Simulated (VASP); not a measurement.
# RbH: what moves the LDA gap besides the functional

How far does the LDA gap of RbH depend on mesh and cell? The starting structure is a measured crystal structure from the Crystallography Open Database. Cell and atoms stay as given unless a step says otherwise.

Program: VASP 6.6.1. Level of theory: Kohn-Sham DFT with plane waves and PAW; LDA. Results are calculated unless marked as measured.

**1. Starting point**

Symmetry: Fm-3m, No. 225, cubic system. The conventional cell has a = 6.026 Å, b = 6.026 Å, c = 6.026 Å, α = 90.00°, β = 90.00°, γ = 90.00°. Nearest to Rb lie 6 H at 3.01 Å. H has 6 Rb at 3.01 Å nearest. Farther neighbours are not listed.

**2. Reference bands**

File INCAR:

```
SYSTEM = RbH
PREC = Accurate
ENCUT = 350
EDIFF = 1E-06
NELM = 100
ISMEAR = 0
SIGMA = 0.03
LREAL = .FALSE.
ALGO = Normal
GGA = CA
NBANDS = 17
LORBIT = 11
LWAVE = .FALSE.
LCHARG = .FALSE.
KPAR = 4
LASPH = .TRUE.
```

File POSCAR:

```
RbH
1.0
    0.0000000000      3.0127650000      3.0127650000
    3.0127650000      0.0000000000      3.0127650000
    3.0127650000      3.0127650000      0.0000000000
Rb H
1 1
Direct
    0.0000000000      0.0000000000      0.0000000000
    0.5000000000      0.5000000000      0.5000000000
```

File KPOINTS:

```
Automatic mesh
0
Gamma
6 6 6
0 0 0
```

File KPOINTS_OPT:

```
Line mode
10
Line-mode
Reciprocal
  0.00000000   0.00000000   0.00000000 GAMMA
  0.50000000   0.00000000   0.50000000 X

  0.50000000   0.00000000   0.50000000 X
  0.50000000   0.25000000   0.75000000 W

  0.50000000   0.25000000   0.75000000 W
  0.37500000   0.37500000   0.75000000 K

  0.37500000   0.37500000   0.75000000 K
  0.00000000   0.00000000   0.00000000 GAMMA

  0.00000000   0.00000000   0.00000000 GAMMA
  0.50000000   0.50000000   0.50000000 L

  0.50000000   0.50000000   0.50000000 L
  0.62500000   0.25000000   0.62500000 U

  0.62500000   0.25000000   0.62500000 U
  0.50000000   0.25000000   0.75000000 W

  0.50000000   0.25000000   0.75000000 W
  0.50000000   0.50000000   0.50000000 L

  0.50000000   0.50000000   0.50000000 L
  0.37500000   0.37500000   0.75000000 K

  0.62500000   0.25000000   0.62500000 U
  0.50000000   0.00000000   0.50000000 X
```

Potentials, in the order of the species: Rb_sv and H (LDA family, release 64).

Started as:

```console
$ mpirun -np 4 vasp_std
```

Output:

```text
[banner, memory and clock lines left out]
running    4 mpi-ranks, on    1 nodes
 distrk:  each k-point on    1 cores,    4 groups
 distr:  one band on    1 cores,    1 groups

 POSCAR found type information on POSCAR RbH
 POSCAR found :  2 types and       2 ions
 LDA part: xc-table for (Slater(with rela. corr.)+CA(PZ))
 , standard interpolation
 POSCAR, INCAR and KPOINTS ok, starting setup
 FFT: planning ... GRIDC
 FFT: planning ... GRID_SOFT
 FFT: planning ... GRID
 WAVECAR not read
 entering main loop
       N       E                     dE             d eps       ncg     rms          rms(c)
DAV:   1     0.210184529318E+02    0.21018E+02   -0.33762E+03   544   0.373E+02
DAV:   2    -0.472004474981E+01   -0.25738E+02   -0.24942E+02   749   0.920E+01
DAV:   3    -0.557882222480E+01   -0.85878E+00   -0.85642E+00   601   0.133E+01
DAV:   4    -0.560181122636E+01   -0.22989E-01   -0.22982E-01   797   0.199E+00
DAV:   5    -0.560254055614E+01   -0.72933E-03   -0.72928E-03   663   0.262E-01    0.386E+00
DAV:   6    -0.504914113465E+01    0.55340E+00   -0.37950E-01   593   0.170E+00    0.206E+00
DAV:   7    -0.492402738772E+01    0.12511E+00   -0.29401E-01   619   0.147E+00    0.123E+00
DAV:   8    -0.493098660465E+01   -0.69592E-02   -0.29817E-02   625   0.578E-01    0.182E-01
DAV:   9    -0.493019042564E+01    0.79618E-03   -0.12913E-03   722   0.124E-01    0.142E-01
DAV:  10    -0.493018839353E+01    0.20321E-05   -0.33838E-04   648   0.709E-02    0.189E-02
DAV:  11    -0.493019222958E+01   -0.38360E-05   -0.30438E-05   644   0.210E-02    0.219E-02
DAV:  12    -0.493019184016E+01    0.38941E-06   -0.33422E-06   624   0.596E-03
   1 F= -.49301918E+01 E0= -.49301918E+01  d E =-.140307E-12
 Start KPOINTS_OPT (optional k-point list driver)
k-point batch [1-16\100]
       N       E                     dE             ncg
DAV:   1    -0.161625270334E+04   -0.46877E+04      544
DAV:   2    -0.203179152803E+04   -0.41554E+03      731
DAV:   3    -0.204730228636E+04   -0.15511E+02      662
DAV:   4    -0.204756715093E+04   -0.26486E+00      786
DAV:   5    -0.204757275030E+04   -0.55994E-02      700
DAV:   6    -0.204757286027E+04   -0.10997E-03      720
DAV:   7    -0.204757286427E+04   -0.40019E-05      556
DAV:   8    -0.204757286443E+04   -0.15708E-06      511
[...]
k-point batch [97-100\100]
       N       E                     dE             ncg
DAV:   1     0.316220611175E+04   -0.15545E+04      136
DAV:   2     0.306575236182E+04   -0.96454E+02      179
DAV:   3     0.306266965648E+04   -0.30827E+01      184
DAV:   4     0.306260849925E+04   -0.61157E-01      199
DAV:   5     0.306260625058E+04   -0.22487E-02      198
DAV:   6     0.306260619465E+04   -0.55928E-04      172
DAV:   7     0.306260619345E+04   -0.12088E-05      166
DAV:   8     0.306260619340E+04   -0.45760E-07      148
```

Elapsed: 36 s, on 4 MPI ranks of AMD EPYC 7R43, shared host; peak memory 0.45 GiB; 2.3 min of CPU time.

Lines that name or quote the potential files are left out of all logs, and their timing lines are given in words.

OUTCAR, selected parts (step 2):

```text
ion  position               nearest neighbor table
   1  0.000  0.000  0.000-   2 3.01   2 3.01   2 3.01   2 3.01   2 3.01   2 3.01
   2  0.500  0.500  0.500-   1 3.01   1 3.01   1 3.01   1 3.01   1 3.01   1 3.01

  LATTYP: Found a face centered cubic cell.
 ALAT       =     6.0255300000

 Subroutine GETGRP returns: Found 48 space group operations
 (whereof 48 operations were pure point group operations)

The static configuration has the point symmetry O_h .

 Found     16 irreducible k-points:

   k-points           NKPTS =     16   k-points in BZ     NKDIM =     16   number of bands    NBANDS=     17

   dimension x,y,z NGX =    28 NGY =   28 NGZ =   28
   dimension x,y,z NGXF=    56 NGYF=   56 NGZF=   56

   ENCUT  =  350.0 eV  25.72 Ry    5.07 a.u.   6.50  6.50  6.50*2*pi/ulx,y,z

   NELECT =      10.0000    total number of electrons

 k-points in reciprocal lattice and weights: Automatic mesh
   0.00000000  0.00000000  0.00000000       0.005
   0.16666667  0.00000000  0.00000000       0.037
   0.33333333  0.00000000  0.00000000       0.037
   0.50000000  0.00000000  0.00000000       0.019
   0.16666667  0.16666667  0.00000000       0.028
   0.33333333  0.16666667  0.00000000       0.111
   0.50000000  0.16666667  0.00000000       0.111
  -0.33333333  0.16666667  0.00000000       0.111
  -0.16666667  0.16666667  0.00000000       0.056
[...]
-0.33333333  0.33333333  0.16666667       0.111
  -0.33333333  0.50000000  0.16666667       0.056

 average (electrostatic) potential at core
       1 -38.5495       2 -33.8950

 E-fermi :  -1.1241

 k-point     1 :       0.0000    0.0000    0.0000
  band No.  band energies     occupation
      1     -27.3218      2.00000
      2     -11.2724      2.00000
      3     -11.2724      2.00000
      4     -11.2724      2.00000
      5      -3.2835      2.00000
      6       5.3073      0.00000
      7       5.3138      0.00000
      8       5.3138      0.00000
      9       5.3138      0.00000
     10       7.1893      0.00000
    ...

 k-point     2 :       0.1667    0.0000    0.0000
  band No.  band energies     occupation
      1     -27.3116      2.00000
      2     -11.4158      2.00000
      3     -11.2874      2.00000
      4     -11.2874      2.00000
      5      -2.8759      2.00000
      6       4.0045      0.00000
      7       5.3144      0.00000
      8       5.4321      0.00000
      9       5.4321      0.00000
     10       6.7398      0.00000
    ...

 k-point     3 :       0.3333    0.0000    0.0000
  band No.  band energies     occupation
      1     -27.2912      2.00000
      2     -11.6809      2.00000
      3     -11.3171      2.00000
      4     -11.3171      2.00000
      5      -1.9289      2.00000
      6       2.1892      0.00000
      7       5.0146      0.00000
      8       5.0146      0.00000
      9       5.7583      0.00000
     10       7.4950      0.00000
    ...

  Total       -0.5511496     -0.5511496     -0.5511496      0.0000000      0.0000000     -0.0000000
  in kB      -16.1456051    -16.1456051    -16.1456051      0.0000000      0.0000000     -0.0000000
  external PRESSURE =     -16.1456051 kB  Pullay stress =       0.0000000 kB

  energy-cutoff  :      350.00
  volume of cell :       54.69
      direct lattice vectors                 reciprocal lattice vectors
     0.000000000  3.012765000  3.012765000    -0.165960505  0.165960505  0.165960505
     3.012765000  0.000000000  3.012765000     0.165960505 -0.165960505  0.165960505
     3.012765000  3.012765000  0.000000000     0.165960505  0.165960505 -0.165960505

 POSITION                                       TOTAL-FORCE (eV/Angst)
 -----------------------------------------------------------------------------------
      0.00000      0.00000      0.00000         0.000000      0.000000      0.000000
      3.01276      3.01276      3.01276         0.000000     -0.000000      0.000000
 -----------------------------------------------------------------------------------
    total drift:                               -0.000000      0.000000      0.000000

  FREE ENERGIE OF THE ION-ELECTRON SYSTEM (eV)
  ---------------------------------------------------
  free  energy   TOTEN  =        -4.9301918402 eV

  energy  without entropy=       -4.9301918402  energy(sigma->0) =       -4.93019184

 total charge
# of ion       s       p       d       tot
------------------------------------------
    1        1.946   5.331   0.026   7.303
    2        0.469   0.000   0.000   0.469
--------------------------------------------------
tot          2.415   5.331   0.026   7.772

[... 3 further parts left out ...]
```

The reference gap is 2.524 eV.

**3. Bands with cell and atoms relaxed by LDA**

Against step 2 the input has another starting structure. The cell comes from a relaxation at this level, not shown (48.29 Å³).

INCAR is that of step 2.

File POSCAR:

```
RbH
1.0
    0.0000000000      2.8902097674      2.8902097674
    2.8902097674      0.0000000000      2.8902097674
    2.8902097674      2.8902097674      0.0000000000
Rb H
1 1
Direct
    0.0000000000      0.0000000000      0.0000000000
    0.5000000000      0.5000000000      0.5000000000
```

KPOINTS is that of step 2.

KPOINTS_OPT is that of step 2.

Started as:

```console
$ mpirun -np 4 vasp_std
```

Output:

```text
[... set-up lines as in an earlier step ...]
 entering main loop
       N       E                     dE             d eps       ncg     rms          rms(c)
DAV:   1     0.214116959677E+02    0.21412E+02   -0.35229E+03   545   0.377E+02
DAV:   2    -0.478998020385E+01   -0.26202E+02   -0.25401E+02   707   0.933E+01
DAV:   3    -0.564904802302E+01   -0.85907E+00   -0.85737E+00   705   0.139E+01
DAV:   4    -0.566644254769E+01   -0.17395E-01   -0.17392E-01   741   0.167E+00
[...]
DAV:  10    -0.495889694972E+01   -0.20118E-04   -0.37097E-04   652   0.798E-02    0.163E-02
DAV:  11    -0.495889631425E+01    0.63547E-06   -0.26347E-05   635   0.224E-02    0.223E-02
DAV:  12    -0.495889586507E+01    0.44919E-06   -0.29790E-06   656   0.759E-03
   1 F= -.49588959E+01 E0= -.49588959E+01  d E =-.103653E-17
 Start KPOINTS_OPT (optional k-point list driver)
k-point batch [1-16\100]
       N       E                     dE             ncg
DAV:   1    -0.157079054305E+04   -0.46776E+04      544
DAV:   2    -0.196244393140E+04   -0.39165E+03      707
DAV:   3    -0.197600148102E+04   -0.13558E+02      658
DAV:   4    -0.197632380637E+04   -0.32233E+00      787
DAV:   5    -0.197632843337E+04   -0.46270E-02      661
DAV:   6    -0.197632858633E+04   -0.15296E-03      747
DAV:   7    -0.197632859001E+04   -0.36833E-05      576
DAV:   8    -0.197632859011E+04   -0.96964E-07      587
[...]
k-point batch [97-100\100]
       N       E                     dE             ncg
DAV:   1     0.306953890623E+04   -0.14613E+04      136
DAV:   2     0.297571878231E+04   -0.93820E+02      189
DAV:   3     0.297219575825E+04   -0.35230E+01      141
DAV:   4     0.297210037334E+04   -0.95385E-01      192
DAV:   5     0.297209755510E+04   -0.28182E-02      180
DAV:   6     0.297209746473E+04   -0.90373E-04      208
DAV:   7     0.297209746219E+04   -0.25397E-05      155
DAV:   8     0.297209746212E+04   -0.70575E-07      176
```

It took 36 s on 4 MPI ranks; peak memory 0.43 GiB; 2.3 min of CPU time.

OUTCAR, selected parts (step 3):

```text
  Total       -0.0494708     -0.0494708     -0.0494708      0.0000000      0.0000000     -0.0000000
  in kB       -1.6415019     -1.6415019     -1.6415019      0.0000000      0.0000000     -0.0000000
  external PRESSURE =      -1.6415019 kB  Pullay stress =       0.0000000 kB

 POSITION                                       TOTAL-FORCE (eV/Angst)
 -----------------------------------------------------------------------------------
      0.00000      0.00000      0.00000         0.000000      0.000000     -0.000000
      2.89021      2.89021      2.89021         0.000000      0.000000      0.000000
 -----------------------------------------------------------------------------------
    total drift:                               -0.000000      0.000000      0.000000

  FREE ENERGIE OF THE ION-ELECTRON SYSTEM (eV)
  ---------------------------------------------------
  free  energy   TOTEN  =        -4.9588958651 eV

  energy  without entropy=       -4.9588958651  energy(sigma->0) =       -4.95889587

[... 1 part as in an earlier step ...]

[... 2 further parts left out ...]
[key lines of the parts left out:]
E-fermi :  -0.5865
```

With cell and atoms relaxed by LDA the gap is 2.413 eV, -0.111 eV from the reference.

**4. Bands with an 8×8×8 mesh**

Against step 2 the input has an 8×8×8 mesh.

INCAR is that of step 3.

File POSCAR:

```
RbH
1.0
    0.0000000000      3.0127650000      3.0127650000
    3.0127650000      0.0000000000      3.0127650000
    3.0127650000      3.0127650000      0.0000000000
Rb H
1 1
Direct
    0.0000000000      0.0000000000      0.0000000000
    0.5000000000      0.5000000000      0.5000000000
```

File KPOINTS:

```
Automatic mesh
0
Gamma
8 8 8
0 0 0
```

KPOINTS_OPT is that of step 3.

Started as:

```console
$ mpirun -np 4 vasp_std
```

Output:

```text
[... set-up lines as in an earlier step ...]
 entering main loop
       N       E                     dE             d eps       ncg     rms          rms(c)
DAV:   1     0.210214065502E+02    0.21021E+02   -0.33937E+03   986   0.374E+02
DAV:   2    -0.461916603203E+01   -0.25641E+02   -0.24949E+02  1321   0.901E+01
DAV:   3    -0.557520629094E+01   -0.95604E+00   -0.95388E+00  1218   0.137E+01
DAV:   4    -0.560240279416E+01   -0.27197E-01   -0.27193E-01  1371   0.184E+00
[...]
DAV:  10    -0.493034156352E+01    0.85689E-06   -0.33753E-04  1149   0.719E-02    0.182E-02
DAV:  11    -0.493034591201E+01   -0.43485E-05   -0.29027E-05  1215   0.207E-02    0.222E-02
DAV:  12    -0.493034549461E+01    0.41740E-06   -0.33620E-06  1143   0.592E-03
   1 F= -.49303455E+01 E0= -.49303455E+01  d E =-.583250E-13
 Start KPOINTS_OPT (optional k-point list driver)
k-point batch [1-29\100]
       N       E                     dE             ncg
DAV:   1    -0.293371029085E+04   -0.96876E+04      994
DAV:   2    -0.367383097765E+04   -0.74012E+03     1377
DAV:   3    -0.370076502655E+04   -0.26934E+02     1168
DAV:   4    -0.370161273510E+04   -0.84771E+00     1425
DAV:   5    -0.370162937863E+04   -0.16644E-01     1190
DAV:   6    -0.370163008564E+04   -0.70701E-03     1401
DAV:   7    -0.370163010579E+04   -0.20149E-04     1014
DAV:   8    -0.370163010656E+04   -0.76991E-06      886
[...]
k-point batch [88-100\100]
       N       E                     dE             ncg
DAV:   1     0.275043033611E+04   -0.48525E+04      442
DAV:   2     0.243978869952E+04   -0.31064E+03      627
DAV:   3     0.242903054232E+04   -0.10758E+02      520
DAV:   4     0.242884894276E+04   -0.18160E+00      615
DAV:   5     0.242884457173E+04   -0.43710E-02      553
DAV:   6     0.242884445873E+04   -0.11299E-03      607
DAV:   7     0.242884445578E+04   -0.29570E-05      449
DAV:   8     0.242884445567E+04   -0.10904E-06      396
```

Wall time 45 s (4 MPI ranks); peak memory 0.47 GiB.

From OUTCAR (step 4):

```text
  Total       -0.5507075     -0.5507075     -0.5507075      0.0000000      0.0000000     -0.0000000
  in kB      -16.1326539    -16.1326539    -16.1326539      0.0000000      0.0000000     -0.0000000
  external PRESSURE =     -16.1326539 kB  Pullay stress =       0.0000000 kB

 POSITION                                       TOTAL-FORCE (eV/Angst)
 -----------------------------------------------------------------------------------
      0.00000      0.00000      0.00000         0.000000     -0.000000     -0.000000
      3.01276      3.01276      3.01276        -0.000000      0.000000      0.000000
 -----------------------------------------------------------------------------------
    total drift:                               -0.000000      0.000000      0.000000

  FREE ENERGIE OF THE ION-ELECTRON SYSTEM (eV)
  ---------------------------------------------------
  free  energy   TOTEN  =        -4.9303454946 eV

  energy  without entropy=       -4.9303454946  energy(sigma->0) =       -4.93034549

[... 1 part as in an earlier step ...]

[... 2 further parts left out ...]
[key lines of the parts left out:]
E-fermi :  -1.1241
```

With an 8×8×8 mesh the gap is 2.524 eV, +0.000 eV from the reference.

**5. The runs compared**

```
                          run  gap (eV)  change (eV)  core minutes
                    reference     2.524            -          2.41
cell and atoms relaxed by LDA     2.413       -0.111          2.41
                an 8×8×8 mesh     2.524          0.0          3.01
```

Core minutes are wall time times ranks of the run shown, on a shared host.

**6. What came out**

```json
{
  "reference gap": "2.524 eV",
  "gap with cell and atoms relaxed by LDA": "2.413 eV",
  "gap with an 8×8×8 mesh": "2.524 eV"
}
```

Among the runs that read a gap along the path, the one with cell and atoms relaxed by LDA moves it most, by -0.111 eV. On finer settings it changes by +0.000 eV with an 8×8×8 mesh. The functional's own error isn't tested here. Further runs on this material are not shown.

[Lines on the potential files, build, host, timing and source positions are cut from VASP's logs without a mark.]

[Logs are printed without paths, hosts, clocks, repeated set-up lines and the standing remarks that a program may print on its own settings, such as how far it seeks lower states.]

[Hosts, paths, dates, database ids (printed as entryN), source tags and the programs' standing remarks are cut or masked in the printed files.]
